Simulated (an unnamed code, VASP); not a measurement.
## ZrSe2 in two plane-wave programs

One calculation is typed for both programs; each brings its own data sets. How far apart do they land? The cell is taken from a series of runs on this material, whose earlier steps may have relaxed, scaled, displaced or heated it; both programs get it as it stands.

Program: the unnamed code. Level of theory: plane waves, with VASP 6.6.1 beside it; PBEsol. Results are calculated unless marked as measured.

### Step 1. The structure

Symmetry: P-3m1, No. 164, trigonal system. Conventional cell: a = 3.730 Å, b = 3.730 Å, c = 6.133 Å, α = 90.00°, β = 90.00°, γ = 120.00°. Zr has 6 Se at 2.68 Å nearest. Nearest to Se lie 3 Zr at 2.68 Å. Farther neighbours and most contacts between anions are not listed.

### Step 2. VASP: zone-centre phonons, PBEsol

Second derivatives magnify differences that forces hide, and they need a tight electronic threshold.

Lines of VASP's logs that name or quote its potential files are left out.

The input, INCAR:

```
SYSTEM = ZrSe2
PREC = Accurate
ENCUT = 500
EDIFF = 1E-08
NELM = 120
ISMEAR = 0
SIGMA = 0.02
LREAL = .FALSE.
ALGO = Normal
GGA = PS
NBANDS = 18
LASPH = .TRUE.
LORBIT = 11
LWAVE = .FALSE.
LCHARG = .FALSE.
ISIF = 2
IBRION = 8
GGA_COMPAT = .FALSE.
KPAR = 2
```

The input, POSCAR:

```
ZrSe2
1.0
    3.7303323652      0.0000000000      0.0000000000
   -1.8651661826      3.2305625928      0.0000000000
    0.0000000000      0.0000000000      6.1328362400
Zr Se
1 2
Direct
    0.0000000000      0.0000000000      0.0000000000
    0.3333333333      0.6666666667      0.2587918918
    0.6666666667      0.3333333333      0.7412081082
```

The input, KPOINTS:

```
Automatic mesh
0
Gamma
12 12 6
0 0 0
```

The projector-augmented-wave data sets are Zr_sv and Se (PBE family, release 64).

Launch:

```
$ mpirun -np 2 vasp_std
```

Numbers of over 12 decimals in the logs are rounded to 6 here.

The program printed:

```text
[banner, memory and clock lines left out]
running    2 mpi-ranks, on    1 nodes
 distrk:  each k-point on    1 cores,    2 groups
 distr:  one band on    1 cores,    1 groups

 POSCAR found type information on POSCAR ZrSe
 POSCAR found :  2 types and       3 ions
|                                                                             |
|               ----> ADVICE to this user running VASP <----                  |
|                                                                             |
|     You enforced a specific xc type in the INCAR file but a different       |
|     [... a line on the potential file left out ...]
|     I HOPE YOU KNOW WHAT YOU ARE DOING!                                     |
|                                                                             |

 LDA part: xc-table for (Slater+PW92), standard interpolation
 POSCAR, INCAR and KPOINTS ok, starting setup
 FFT: planning ... GRIDC
 FFT: planning ... GRID_SOFT
 FFT: planning ... GRID
 WAVECAR not read
 entering main loop
       N       E                     dE             d eps       ncg     rms          rms(c)
DAV:   1     0.160557375152E+03    0.16056E+03   -0.11476E+04  3600   0.118E+03
DAV:   2    -0.128153832837E+02   -0.17337E+03   -0.17004E+03  4648   0.275E+02
DAV:   3    -0.220619554456E+02   -0.92466E+01   -0.91839E+01  5866   0.578E+01
DAV:   4    -0.223342379841E+02   -0.27228E+00   -0.27197E+00  5122   0.801E+00
DAV:   5    -0.223384456389E+02   -0.42077E-02   -0.42065E-02  5314   0.888E-01    0.141E+01
DAV:   6    -0.209049929931E+02    0.14335E+01   -0.51382E+00  4096   0.124E+01    0.577E+00
DAV:   7    -0.208235827168E+02    0.81410E-01   -0.45367E-01  4232   0.372E+00    0.274E+00
DAV:   8    -0.208157139128E+02    0.78688E-02   -0.92292E-02  4822   0.178E+00    0.488E-01
DAV:   9    -0.208155211850E+02    0.19273E-03   -0.10440E-02  4128   0.752E-01    0.233E-01
DAV:  10    -0.208156565721E+02   -0.13539E-03   -0.91277E-04  5366   0.231E-01    0.106E-01
DAV:  11    -0.208156260097E+02    0.30562E-04   -0.38582E-05  4390   0.441E-02    0.237E-02
DAV:  12    -0.208156296081E+02   -0.35984E-05   -0.14626E-05  4402   0.249E-02    0.719E-03
DAV:  13    -0.208156297096E+02   -0.10148E-06   -0.65051E-07  4792   0.520E-03    0.306E-03
DAV:  14    -0.208156297793E+02   -0.69727E-07   -0.40018E-07  4092   0.381E-03    0.824E-04
DAV:  15    -0.208156297567E+02    0.22587E-07   -0.30336E-08  4470   0.121E-03    0.515E-04
DAV:  16    -0.208156297791E+02   -0.22413E-07   -0.25489E-09  2356   0.333E-04    0.848E-05
DAV:  17    -0.208156297827E+02   -0.35177E-08   -0.29162E-10  2312   0.130E-04
   1 F= -.20815630E+02 E0= -.20815630E+02  d E =-.442781E-06
 Linear response reoptimize wavefunctions to high precision
DAV:   1    -0.208156297836E+02   -0.95952E-09   -0.65336E-11  2436   0.503E-05
DAV:   2    -0.208156297836E+02   -0.36380E-11   -0.19468E-11  2260   0.252E-05
 Linear response DOF=           4
 Linear response progress:
  Degree of freedom:   1/  4
       N       E                     dE             d eps       ncg     rms          rms(c)
RMM:   1    -0.725640819567E+00   -0.72564E+00    0.31228E+00  9634   0.148E+01
RMM:   2    -0.673588450467E+00    0.52052E-01   -0.21435E-01 13879   0.284E+00    0.220E-01
RMM:   3    -0.675778342328E+00   -0.21899E-02   -0.36940E-02 16530   0.857E-01    0.858E-02
RMM:   4    -0.678211313554E+00   -0.24330E-02   -0.77196E-03 20597   0.291E-01    0.506E-02
RMM:   5    -0.678551412316E+00   -0.34010E-03   -0.55706E-04 20802   0.935E-02    0.190E-02
RMM:   6    -0.678511715352E+00    0.39697E-04   -0.94473E-05 21507   0.432E-02    0.196E-03
RMM:   7    -0.678485843666E+00    0.25872E-04   -0.33507E-05 21996   0.217E-02    0.157E-03
RMM:   8    -0.678493388434E+00   -0.75448E-05   -0.16521E-05 22721   0.128E-02    0.782E-04
RMM:   9    -0.678502122713E+00   -0.87343E-05   -0.11342E-05 22578   0.847E-03    0.135E-04
RMM:  10    -0.678503282058E+00   -0.11593E-05   -0.69426E-06 23198   0.593E-03    0.109E-04
RMM:  11    -0.678502877546E+00    0.40451E-06   -0.49046E-06 23384   0.450E-03    0.191E-04
RMM:  12    -0.678503586154E+00   -0.70861E-06   -0.35439E-06 22937   0.353E-03    0.181E-04
RMM:  13    -0.678504492003E+00   -0.90585E-06   -0.32594E-06 23115   0.288E-03    0.201E-04
RMM:  14    -0.678505383516E+00   -0.89151E-06   -0.22593E-06 22920   0.240E-03    0.207E-04
 first order change of Fermi-energy   0.12200E-04
 force on displaced ion       1 direction 1 :  -2.592   0.000   0.000
 Linear response progress:
  Degree of freedom:   2/  4
       N       E                     dE             d eps       ncg     rms          rms(c)
RMM:   1    -0.802181025718E+00   -0.80218E+00    0.34663E+00  4022   0.154E+01
RMM:   2    -0.751233008779E+00    0.50948E-01   -0.19520E-01  5743   0.266E+00    0.232E-01
RMM:   3    -0.753573763660E+00   -0.23408E-02   -0.40925E-02  6925   0.806E-01    0.928E-02
RMM:   4    -0.756728233757E+00   -0.31545E-02   -0.10826E-02  8519   0.281E-01    0.666E-02
RMM:   5    -0.757024421290E+00   -0.29619E-03   -0.23773E-04  8385   0.673E-02    0.357E-02
RMM:   6    -0.757085403914E+00   -0.60983E-04   -0.58821E-05  8109   0.376E-02    0.450E-03
RMM:   7    -0.757042265347E+00    0.43139E-04   -0.21629E-05  9076   0.178E-02    0.154E-03
RMM:   8    -0.757052477556E+00   -0.10212E-04   -0.76046E-06  9086   0.900E-03    0.104E-03
RMM:   9    -0.757055070483E+00   -0.25929E-05   -0.51738E-06  9132   0.544E-03    0.230E-04
RMM:  10    -0.757055536468E+00   -0.46599E-06    0.19860E-06  9582   0.348E-03    0.206E-04
RMM:  11    -0.757055076212E+00    0.46026E-06   -0.86656E-06  9640   0.251E-03    0.169E-04
RMM:  12    -0.757053108557E+00    0.19677E-05   -0.64586E-06  9191   0.204E-03    0.202E-04
 first order change of Fermi-energy   0.18006E-04
 force on displaced ion       1 direction 3 :  -0.000  -0.000 -13.005
 Linear response progress:
  Degree of freedom:   3/  4
       N       E                     dE             d eps       ncg     rms          rms(c)
RMM:   1    -0.869934626358E-01   -0.86993E-01   -0.20321E-02 40246   0.131E+00
RMM:   2    -0.802469157639E-01    0.67465E-02   -0.58321E-03 30593   0.369E-01    0.959E-02
RMM:   3    -0.806279600198E-01   -0.38104E-03   -0.98400E-04 34003   0.126E-01    0.547E-02
RMM:   4    -0.810936518712E-01   -0.46569E-03   -0.27914E-04 32740   0.773E-02    0.105E-02
RMM:   5    -0.810719242667E-01    0.21728E-04   -0.84258E-05 36329   0.316E-02    0.537E-03
RMM:   6    -0.810921266202E-01   -0.20202E-04   -0.16591E-05 39124   0.136E-02    0.265E-03
RMM:   7    -0.810986666123E-01   -0.65400E-05    0.52289E-07 39720   0.608E-03    0.157E-03
RMM:   8    -0.811025155619E-01   -0.38489E-05   -0.61379E-06 39965   0.315E-03    0.411E-04
RMM:   9    -0.811039166316E-01   -0.14011E-05    0.50092E-06 41006   0.156E-03    0.208E-04
RMM:  10    -0.811043108142E-01   -0.39418E-06   -0.13889E-06 41458   0.812E-04    0.409E-05
RMM:  11    -0.811043921677E-01   -0.81353E-07    0.16610E-06 41984   0.431E-04    0.428E-05
RMM:  12    -0.811043622737E-01    0.29894E-07   -0.53294E-07 41676   0.246E-04    0.156E-05
RMM:  13    -0.811043505609E-01    0.11713E-07    0.34428E-07 41986   0.148E-04    0.128E-05
RMM:  14    -0.811043921533E-01   -0.41592E-07   -0.19721E-07 40901   0.100E-04    0.552E-06
RMM:  15    -0.811044102009E-01   -0.18048E-07    0.71121E-08 42046   0.722E-05    0.186E-06
RMM:  16    -0.811044177563E-01   -0.75554E-08   -0.93328E-08 41354   0.573E-05    0.785E-07
 first order change of Fermi-energy   0.18714E-06
 force on displaced ion       2 direction 1 :  -3.656   0.000   0.000
 Linear response progress:
  Degree of freedom:   4/  4
       N       E                     dE             d eps       ncg     rms          rms(c)
RMM:   1    -0.107770769356E+00   -0.10777E+00   -0.11462E-02  9041   0.132E+00
RMM:   2    -0.998103292797E-01    0.79604E-02   -0.49520E-03  7010   0.354E-01    0.170E-01
RMM:   3    -0.999812396513E-01   -0.17091E-03   -0.69881E-04  7320   0.120E-01    0.115E-01
RMM:   4    -0.100145858540E+00   -0.16462E-03   -0.21916E-04  7852   0.595E-02    0.481E-02
RMM:   5    -0.100259631255E+00   -0.11377E-03   -0.60190E-05  8106   0.332E-02    0.989E-03
RMM:   6    -0.100254423147E+00    0.52081E-05   -0.22516E-05  8596   0.151E-02    0.405E-03
RMM:   7    -0.100250062381E+00    0.43608E-05   -0.42120E-06  8395   0.778E-03    0.118E-03
RMM:   8    -0.100248403779E+00    0.16586E-05   -0.14103E-06  8785   0.366E-03    0.527E-04
RMM:   9    -0.100250189823E+00   -0.17860E-05   -0.10779E-07  8738   0.195E-03    0.137E-04
RMM:  10    -0.100250337064E+00   -0.14724E-06    0.44205E-06  9065   0.953E-04    0.522E-05
RMM:  11    -0.100250373023E+00   -0.35959E-07   -0.98579E-07  9027   0.519E-04    0.351E-05
RMM:  12    -0.100250364828E+00    0.81952E-08    0.45574E-07  9130   0.279E-04    0.118E-05
RMM:  13    -0.100250354349E+00    0.10479E-07   -0.40942E-07  9034   0.168E-04    0.153E-05
RMM:  14    -0.100250368132E+00   -0.13783E-07    0.10120E-07  8990   0.103E-04    0.702E-06
RMM:  15    -0.100250382942E+00   -0.14810E-07   -0.16843E-07  9040   0.741E-05    0.357E-06
RMM:  16    -0.100250382492E+00    0.44987E-09   -0.27703E-08  8898   0.559E-05    0.341E-06
 first order change of Fermi-energy   0.92453E-01
 force on displaced ion       2 direction 3 :   0.000  -0.000  -8.510
 Linear response finished
```

From OUTCAR (step 2):

```text
ion  position               nearest neighbor table
   1  0.000  0.000  0.000-   2 2.68   3 2.68   2 2.68   3 2.68   3 2.68   2 2.68
   2  0.333  0.667  0.259-   1 2.68   1 2.68   1 2.68
   3  0.667  0.333  0.741-   1 2.68   1 2.68   1 2.68

  LATTYP: Found a hexagonal cell.
 ALAT       =     3.7303323652
 C/A-ratio  =     1.6440455272

 Subroutine GETGRP returns: Found 12 space group operations
 (whereof 12 operations were pure point group operations)

The static configuration has the point symmetry D_3d.

 Found    100 irreducible k-points:

   k-points           NKPTS =    100   k-points in BZ     NKDIM =    100   number of bands    NBANDS=     18

   dimension x,y,z NGX =    28 NGY =   28 NGZ =   48
   dimension x,y,z NGXF=    56 NGYF=   56 NGZF=   96

   ENCUT  =  500.0 eV  36.75 Ry    6.06 a.u.   6.80  6.80 11.18*2*pi/ulx,y,z

   NELECT =      24.0000    total number of electrons

 k-points in reciprocal lattice and weights: Automatic mesh
   0.00000000  0.00000000  0.00000000       0.001
   0.08333333  0.00000000  0.00000000       0.007
   0.16666667 -0.00000000  0.00000000       0.007
   0.25000000  0.00000000  0.00000000       0.007
   0.33333333 -0.00000000  0.00000000       0.007
   0.41666667 -0.00000000  0.00000000       0.007
   0.50000000  0.00000000  0.00000000       0.003
   0.08333333  0.08333333  0.00000000       0.007
   0.16666667  0.08333333  0.00000000       0.014
[...]
0.33333333  0.25000000  0.50000000       0.014
   0.33333333  0.33333333  0.50000000       0.002

 average (electrostatic) potential at core
       1 -79.4255       2 -52.9329       3 -52.9329

  Total        0.0564655      0.0564655      0.0889182      0.0000000      0.0000000      0.0000000
  in kB        1.2240705      1.2240705      1.9275884      0.0000000      0.0000000      0.0000000
  external PRESSURE =       1.4585765 kB  Pullay stress =       0.0000000 kB

  energy-cutoff  :      500.00
  volume of cell :       73.91
      direct lattice vectors                 reciprocal lattice vectors
     3.730332365  0.000000000  0.000000000     0.268072628  0.154771804  0.000000000
    -1.865166183  3.230562593  0.000000000     0.000000000  0.309543608  0.000000000
     0.000000000  0.000000000  6.132836240     0.000000000  0.000000000  0.163056694

 POSITION                                       TOTAL-FORCE (eV/Angst)
 -----------------------------------------------------------------------------------
      0.00000      0.00000      0.00000        -0.000000      0.000000      0.000000
     -0.00000      2.15371      1.58713         0.000000      0.000000      0.025534
      1.86517      1.07685      4.54571         0.000000      0.000000     -0.025534
 -----------------------------------------------------------------------------------
    total drift:                               -0.000000      0.000000      0.000000

 Eigenvectors and eigenvalues of the dynamical matrix
 ----------------------------------------------------

   1 f  =    7.415025 THz    46.589977 2PiTHz  247.338616 cm-1    30.666066 meV
             X         Y         Z           dx          dy          dz
      0.000000  0.000000  0.000000     0.000000   -0.000000   -0.796043
     -0.000000  2.153708  1.587128     0.000000   -0.000000    0.427969
      1.865166  1.076854  4.545708    -0.000000    0.000000    0.427969

   2 f  =    5.704140 THz    35.840166 2PiTHz  190.269617 cm-1    23.590415 meV
             X         Y         Z           dx          dy          dz
      0.000000  0.000000  0.000000     0.000000   -0.000000   -0.000000
     -0.000000  2.153708  1.587128     0.000000   -0.000000    0.707107
      1.865166  1.076854  4.545708    -0.000000    0.000000   -0.707107

   3 f  =    4.335568 THz    27.241176 2PiTHz  144.618974 cm-1    17.930459 meV
             X         Y         Z           dx          dy          dz
      0.000000  0.000000  0.000000    -0.000000    0.000000   -0.000000
     -0.000000  2.153708  1.587128    -0.707107    0.000008   -0.000000
      1.865166  1.076854  4.545708     0.707107   -0.000008   -0.000000

   4 f  =    4.335568 THz    27.241176 2PiTHz  144.618974 cm-1    17.930459 meV
             X         Y         Z           dx          dy          dz
      0.000000  0.000000  0.000000    -0.000000    0.000000    0.000000
     -0.000000  2.153708  1.587128    -0.000008   -0.707107   -0.000000
      1.865166  1.076854  4.545708     0.000008    0.707107    0.000000

   5 f  =    3.283560 THz    20.631216 2PiTHz  109.527775 cm-1    13.579707 meV
             X         Y         Z           dx          dy          dz
      0.000000  0.000000  0.000000    -0.802549    0.000023   -0.000000
     -0.000000  2.153708  1.587128     0.421850   -0.000012   -0.000000
      1.865166  1.076854  4.545708     0.421850   -0.000012   -0.000000

   6 f  =    3.283560 THz    20.631216 2PiTHz  109.527775 cm-1    13.579707 meV
             X         Y         Z           dx          dy          dz
      0.000000  0.000000  0.000000    -0.000023   -0.802549    0.000000
     -0.000000  2.153708  1.587128     0.000012    0.421850    0.000000
      1.865166  1.076854  4.545708     0.000012    0.421850    0.000000

   7 f/i=    0.001271 THz     0.007984 2PiTHz    0.042385 cm-1     0.005255 meV
             X         Y         Z           dx          dy          dz
      0.000000  0.000000  0.000000    -0.000000    0.000000    0.605239
     -0.000000  2.153708  1.587128    -0.000000    0.000000    0.562888
      1.865166  1.076854  4.545708    -0.000000    0.000000    0.562888

   8 f/i=    0.034987 THz     0.219830 2PiTHz    1.167044 cm-1     0.144695 meV
             X         Y         Z           dx          dy          dz
      0.000000  0.000000  0.000000    -0.025600   -0.596037    0.000000
     -0.000000  2.153708  1.587128    -0.024351   -0.566965    0.000000
      1.865166  1.076854  4.545708    -0.024351   -0.566965    0.000000

   9 f/i=    0.034987 THz     0.219830 2PiTHz    1.167044 cm-1     0.144695 meV
             X         Y         Z           dx          dy          dz
      0.000000  0.000000  0.000000    -0.596037    0.025600   -0.000000
     -0.000000  2.153708  1.587128    -0.566965    0.024351   -0.000000
      1.865166  1.076854  4.545708    -0.566965    0.024351   -0.000000

 ELASTIC MODULI CONTR FROM IONIC RELAXATION (kBar)
 Direction    XX          YY          ZZ          XY          YZ          ZX
 --------------------------------------------------------------------------------
 XX        -408.9750   -245.0668   -560.1917     -0.0000    230.4618      0.0000
 YY        -245.0668   -408.9750   -560.1917      0.0000   -230.4618     -0.0000
 ZZ        -560.1917   -560.1917   -959.6166      0.0000      0.0000     -0.0000
 XY          -0.0000      0.0000      0.0000    -81.9541      0.0000    212.0221
 YZ         230.4618   -230.4618      0.0000      0.0000   -648.0778     -0.0000
 ZX           0.0000     -0.0000     -0.0000    212.0221     -0.0000   -548.5189
 --------------------------------------------------------------------------------
```

[end of part 1 of 2]

[Lines on the potential files, build, host, timing and source positions are cut from VASP's logs without a mark.]

[Logs are printed without paths, hosts, clocks, repeated set-up lines and the standing remarks that a program may print on its own settings, such as how far it seeks lower states.]

[Hosts, paths, dates, database ids (printed as entryN), source tags and the programs' standing remarks are cut or masked in the printed files.]

[VASP runs that did not converge can be left out without a line of their own.]
